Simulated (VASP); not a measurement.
# Ta2O5 (Pmmm) in VASP: further runs, part 2 of 2

VASP 6.6.1. The steps go on from the part before.

## 3. Single point, r2SCAN (strain +0.025 along x and y, -0.050 along z)

POSCAR reads:

```
Ta2O5
1.0
    3.7572941939      0.0000000000      0.0000000000
    0.0000000000      3.9537803451      0.0000000000
    0.0000000000      0.0000000000      6.1333783442
Ta O
2 5
Direct
    0.5000000000      0.0000000000      0.5000000000
    0.0000000000      0.0000000000      0.0000000000
    0.5000000000      0.5000000000      0.5000000000
    0.0000000000      0.0000000000      0.6796671575
    0.0000000000      0.5000000000      0.0000000000
    0.5000000000      0.0000000000      0.0000000000
    0.0000000000      0.0000000000      0.3203328425
```

INCAR.step1 reads:

```
PREC = Accurate
ENCUT = 520
ISMEAR = 0
SIGMA = 0.05
LREAL = False
LASPH = True
NELM = 100
NBANDS = 35
GGA = PE
ALGO = Normal
EDIFF = 1E-4
LWAVE = True
LCHARG = False
```

INCAR.step2 reads:

```
PREC = Accurate
ENCUT = 520
EDIFF = 1E-6
ISMEAR = 0
SIGMA = 0.05
LREAL = False
LASPH = True
NELM = 100
ALGO = Normal
ISIF = 2
LWAVE = False
LCHARG = False
METAGGA = R2SCAN
LMIXTAU = True
NBANDS = 35
ISTART = 1
```

KPOINTS reads:

```
Automatic mesh
0
Gamma
  8 8 4
```

Potentials or basis: VASP PAW PBE potentials, release 64 (Ta_pv, O).

Started as:

```console
cat potpaw_PBE.64/Ta_pv/POTCAR potpaw_PBE.64/O/POTCAR > POTCAR
cp INCAR.step1 INCAR
mpirun -np 1 vasp_std > vasp.out
cp INCAR.step2 INCAR
mpirun -np 1 vasp_std > vasp.out
```

OUTCAR:

```text
PREC = Accurate
   ENCUT = 520
   EDIFF = 1E-6
   ISMEAR = 0
   LREAL = False
   LASPH = True
   NELM = 100
   ISIF = 2
   METAGGA = R2SCAN
   ISTART = 1

 ion  position               nearest neighbor table
   1  0.500  0.000  0.500-   3 1.98   3 1.98   7 2.18   4 2.18   4 2.18   7 2.18   2 3.60   2 3.60
                             2 3.60   2 3.60
   2  0.000  0.000  0.000-   6 1.88   6 1.88   7 1.96   4 1.96   5 1.98   5 1.98   1 3.60   1 3.60
                             1 3.60   1 3.60
   3  0.500  0.500  0.500-   1 1.98   1 1.98
   4  0.000  0.000  0.680-   2 1.96   1 2.18   1 2.18
   5  0.000  0.500  0.000-   2 1.98   2 1.98
   6  0.500  0.000  0.000-   2 1.88   2 1.88
   7  0.000  0.000  0.320-   2 1.96   1 2.18   1 2.18

  LATTYP: Found a simple orthorhombic cell.
 ALAT       =     3.7572941939
 B/A-ratio  =     1.0522945878
 C/A-ratio  =     1.6323923621

  Lattice vectors:

 A1 = (   3.7572941939,   0.0000000000,   0.0000000000)
 A2 = (   0.0000000000,   3.9537803451,   0.0000000000)
 A3 = (   0.0000000000,   0.0000000000,   6.1333783442)

Analysis of symmetry for initial positions (statically):
=====================================================================
 Subroutine PRICEL returns:
 Original cell was already a primitive cell.

 Routine SETGRP: Setting up the symmetry group for a
 simple orthorhombic supercell.

 Subroutine GETGRP returns: Found  8 space group operations
 (whereof  8 operations were pure point group operations)
 out of a pool of  8 trial point group operations.

The static configuration has the point symmetry D_2h.

Analysis of symmetry for dynamics (positions and initial velocities):
=====================================================================
 Subroutine PRICEL returns:
 Original cell was already a primitive cell.

 Routine SETGRP: Setting up the symmetry group for a
 simple orthorhombic supercell.

 Subroutine GETGRP returns: Found  8 space group operations
 (whereof  8 operations were pure point group operations)
 out of a pool of  8 trial point group operations.

The dynamic configuration has the point symmetry D_2h.

 Subroutine INISYM returns: Found  8 space group operations
 (whereof  8 operations are pure point group operations),
 and found     1 'primitive' translations

----------------------------------------------------------------------------------------

                                     Primitive cell

  volume of cell :      91.1145

  direct lattice vectors                    reciprocal lattice vectors
     3.757294194  0.000000000  0.000000000     0.266148975  0.000000000  0.000000000
     0.000000000  3.953780345  0.000000000     0.000000000  0.252922498  0.000000000
     0.000000000  0.000000000  6.133378344     0.000000000  0.000000000  0.163042282

  length of vectors
     3.757294194  3.953780345  6.133378344     0.266148975  0.252922498  0.163042282

  position of ions in fractional coordinates (direct lattice)
     0.500000000  0.000000000  0.500000000
     0.000000000  0.000000000  0.000000000
     0.500000000  0.500000000  0.500000000
     0.000000000  0.000000000  0.679667157
     0.000000000  0.500000000  0.000000000
[... 42 lines left out ...]
  0.125000  0.000000  0.000000      2.000000
  0.250000  0.000000  0.000000      2.000000
  0.375000  0.000000  0.000000      2.000000
  0.500000  0.000000  0.000000      1.000000
  0.000000  0.125000  0.000000      2.000000
[... 16 lines left out ...]
  0.250000  0.500000  0.000000      2.000000
  0.375000  0.500000  0.000000      2.000000
 [... further k-points ...]
   k-points           NKPTS =     75   k-points in BZ     NKDIM =     75   number of bands    NBANDS=     35
   number of dos      NEDOS =    301   number of ions     NIONS =      7
   total plane-waves  NPLWV =  40320
   dimension x,y,z NGX =    28 NGY =   30 NGZ =   48
   dimension x,y,z NGXF=    56 NGYF=   60 NGZF=   96
   ions per type =               2   5
   NGX,Y,Z   is equivalent  to a cutoff of  12.39, 12.61, 13.01 a.u.
   NGXF,Y,Z  is equivalent  to a cutoff of  24.78, 25.23, 26.02 a.u.
 SYSTEM =  unknown system
   PREC   = accura    normal or accurate (medium, high low for compatibility)
   ISTART =      1    job   : 0-new  1-cont  2-samecut
   ICHARG =      0    charge: 1-file 2-atom 10-const
   ISPIN  =      1    spin polarized calculation?
   LNONCOLLINEAR =      F non collinear calculations
   LSORBIT =      F    spin-orbit coupling
   LASPH  =      T    aspherical Exc in radial PAW
   ENCUT  =  520.0 eV  38.22 Ry    6.18 a.u.   6.99  7.35 11.40*2*pi/ulx,y,z
   NELM   =    100;   NELMIN=  2; NELMDL=  0     # of ELM steps
   EDIFF  = 0.1E-05   stopping-criterion for ELM
   LREAL  =      F    real-space projection
   EDIFFG = 0.1E-04   stopping-criterion for IOM
   NSW    =      0    number of steps for IOM
   IBRION =     -1    ionic relax: 0-MD 1-quasi-New 2-CG
   NFREE  =      0    steps in history (QN), initial steepest desc. (CG)
   ISIF   =      2    stress and relaxation
   ISYM   =      2    0-nonsym 1-usesym 2-fastsym
   POTIM  = 0.5000    time-step for ionic-motion
   TEBEG  =    0.0;   TEEND  =   0.0 temperature during run
   PSTRESS=    0.0 pullay stress
   NELECT =      52.0000    total number of electrons
   NUPDOWN=      -1.0000    fix difference up-down
   EMIN   =  10.00;   EMAX   =-10.00  energy-range for DOS
   EFERMI =   0.00;   METHOD = LEGACY
   ISMEAR =     0;   SIGMA  =   0.05  broadening in eV -4-tet -1-fermi 0-gaus
   EFERMI_NEDOS =   21; number of points for ismear=-14 and -15
   IALGO  =     38    algorithm
   IMIX   =      4    mixing-type and parameters
     AMIX     =   0.40;   BMIX     =  1.00
     AMIX_MAG =   1.60;   BMIX_MAG =  1.00
  volume/ion in A,a.u.               =      13.02        87.84
  Fermi-wavevector in a.u.,A,eV,Ry     =   1.357939  2.566132 25.089103  1.843997
  Thomas-Fermi vector in A             =   2.484814
   LORBIT       =      0    0 simple, 1 ext, 2 COOP (PROOUT), +10 PAW based schemes
   METAGGA = R2SCAN    functional components
   LHFCALC =     F    Hartree Fock is set to
   AEXX    =    0.0000 exact exchange contribution
   IVDW    =     0    specifies the selected vdW correction
   LEPSILON=     F    determine dielectric tensor
   LRPA    =     F    only Hartree local field effects (RPA)
 non-spin polarized calculation
 Gauss-broadening in eV      SIGMA  =   0.05
  energy-cutoff  :      520.00
  volume of cell :       91.11
 maximum number of plane-waves:      2482
 NGX is ok and might be reduce to    28
   NGX = 13   NGY = 15   NGZ = 23

 number of electron      51.9999984 magnetization

 Free energy of the ion-electron system (eV)
  ---------------------------------------------------
  ext. energy  EPLUGINS =         0.00000000
  ---------------------------------------------------
  free energy    TOTEN  =      -145.88376507 eV

  energy without entropy =     -145.88376507  energy(sigma->0) =     -145.88376507

 E-fermi :   2.3001     XC(G=0): -11.1537

 val. band max:        2.1221737359   @ k =   0.5000   0.5000   0.0000
 cond. band min:       2.4684676658   @ k =   0.5000   0.0000   0.0000
 fundamental gap:      0.3462939299
 Fermi energy:         2.3000987678

 k-point     1 :       0.0000    0.0000    0.0000
  band No.  band energies     occupation
      1     -36.2002      2.00000
      2     -35.8186      2.00000
      3     -35.7339      2.00000
      4     -33.5871      2.00000
      5     -33.5651      2.00000
      6     -33.1832      2.00000
[... 901 lines left out ...]
     34       9.9296      0.00000
     35      10.2527      0.00000

 [... further k-points ...]

------------------------ aborting loop because EDIFF is reached ----------------------------------------

  FORCE on cell =-STRESS in cart. coord.  units (eV):
  Direction    XX          YY          ZZ          XY          YZ          ZX
  --------------------------------------------------------------------------------------
  -------------------------------------------------------------------------------------
  Total       -4.8688855     -9.6391333      8.4664935      0.0000000      0.0000000      0.0000000
  in kB      -85.6155491   -169.4966323    148.8766764      0.0000000      0.0000000      0.0000000
  external PRESSURE =     -35.4118350 kB  Pullay stress =       0.0000000 kB

 VOLUME and BASIS-vectors are now :
 -----------------------------------------------------------------------------
  energy-cutoff  :      520.00
  volume of cell :       91.11
      direct lattice vectors                 reciprocal lattice vectors
     3.757294194  0.000000000  0.000000000     0.266148975  0.000000000  0.000000000
     0.000000000  3.953780345  0.000000000     0.000000000  0.252922498  0.000000000
     0.000000000  0.000000000  6.133378344     0.000000000  0.000000000  0.163042282

 POSITION                                       TOTAL-FORCE (eV/Angst)
 -----------------------------------------------------------------------------------
      1.87865      0.00000      3.06669         0.000000     -0.000000      0.000000
      0.00000      0.00000      0.00000         0.000000     -0.000000      0.000000
      1.87865      1.97689      3.06669         0.000000     -0.000000      0.000000
      0.00000      0.00000      4.16866         0.000000     -0.000000     -0.713323
      0.00000      1.97689      0.00000         0.000000     -0.000000      0.000000
      1.87865      0.00000      0.00000         0.000000     -0.000000      0.000000
      0.00000      0.00000      1.96472        -0.000000      0.000000      0.713323
 -----------------------------------------------------------------------------------
    total drift:                                0.000000      0.000000      0.000000

  FREE ENERGIE OF THE ION-ELECTRON SYSTEM (eV)
  ---------------------------------------------------
  free  energy   TOTEN  =      -145.8837650714 eV

  energy  without entropy=     -145.8837650687  energy(sigma->0) =     -145.88376507
```

It took 26 min on 1 thread of AMD EPYC 7R43 (Zen 3), shared host; peak memory 0.29 GiB.

Results:

```
Free energy            : -145.8838 eV
Pressure               : -3.5 GPa
Largest force          : 0.713 eV/Å
Band gap on the k mesh : 0.35 eV (least direct gap 0.48 eV)
```

Forces on the atoms (eV/Å):
```
Ta   0.000  0.000  0.000
Ta   0.000  0.000  0.000
O    0.000  0.000  0.000
O    0.000  0.000 -0.713
O    0.000  0.000  0.000
O    0.000  0.000  0.000
O    0.000  0.000  0.713
```

Caveat: the cell differs from its parent crystal (strain +0.025 along x and y, -0.050 along z); the stress differs along the axes, from -17 to 15 GPa; the PAW data sets were made with another functional, which shifts forces and pressure a little; spin-orbit coupling is left out, which moves the levels of the heavy elements.
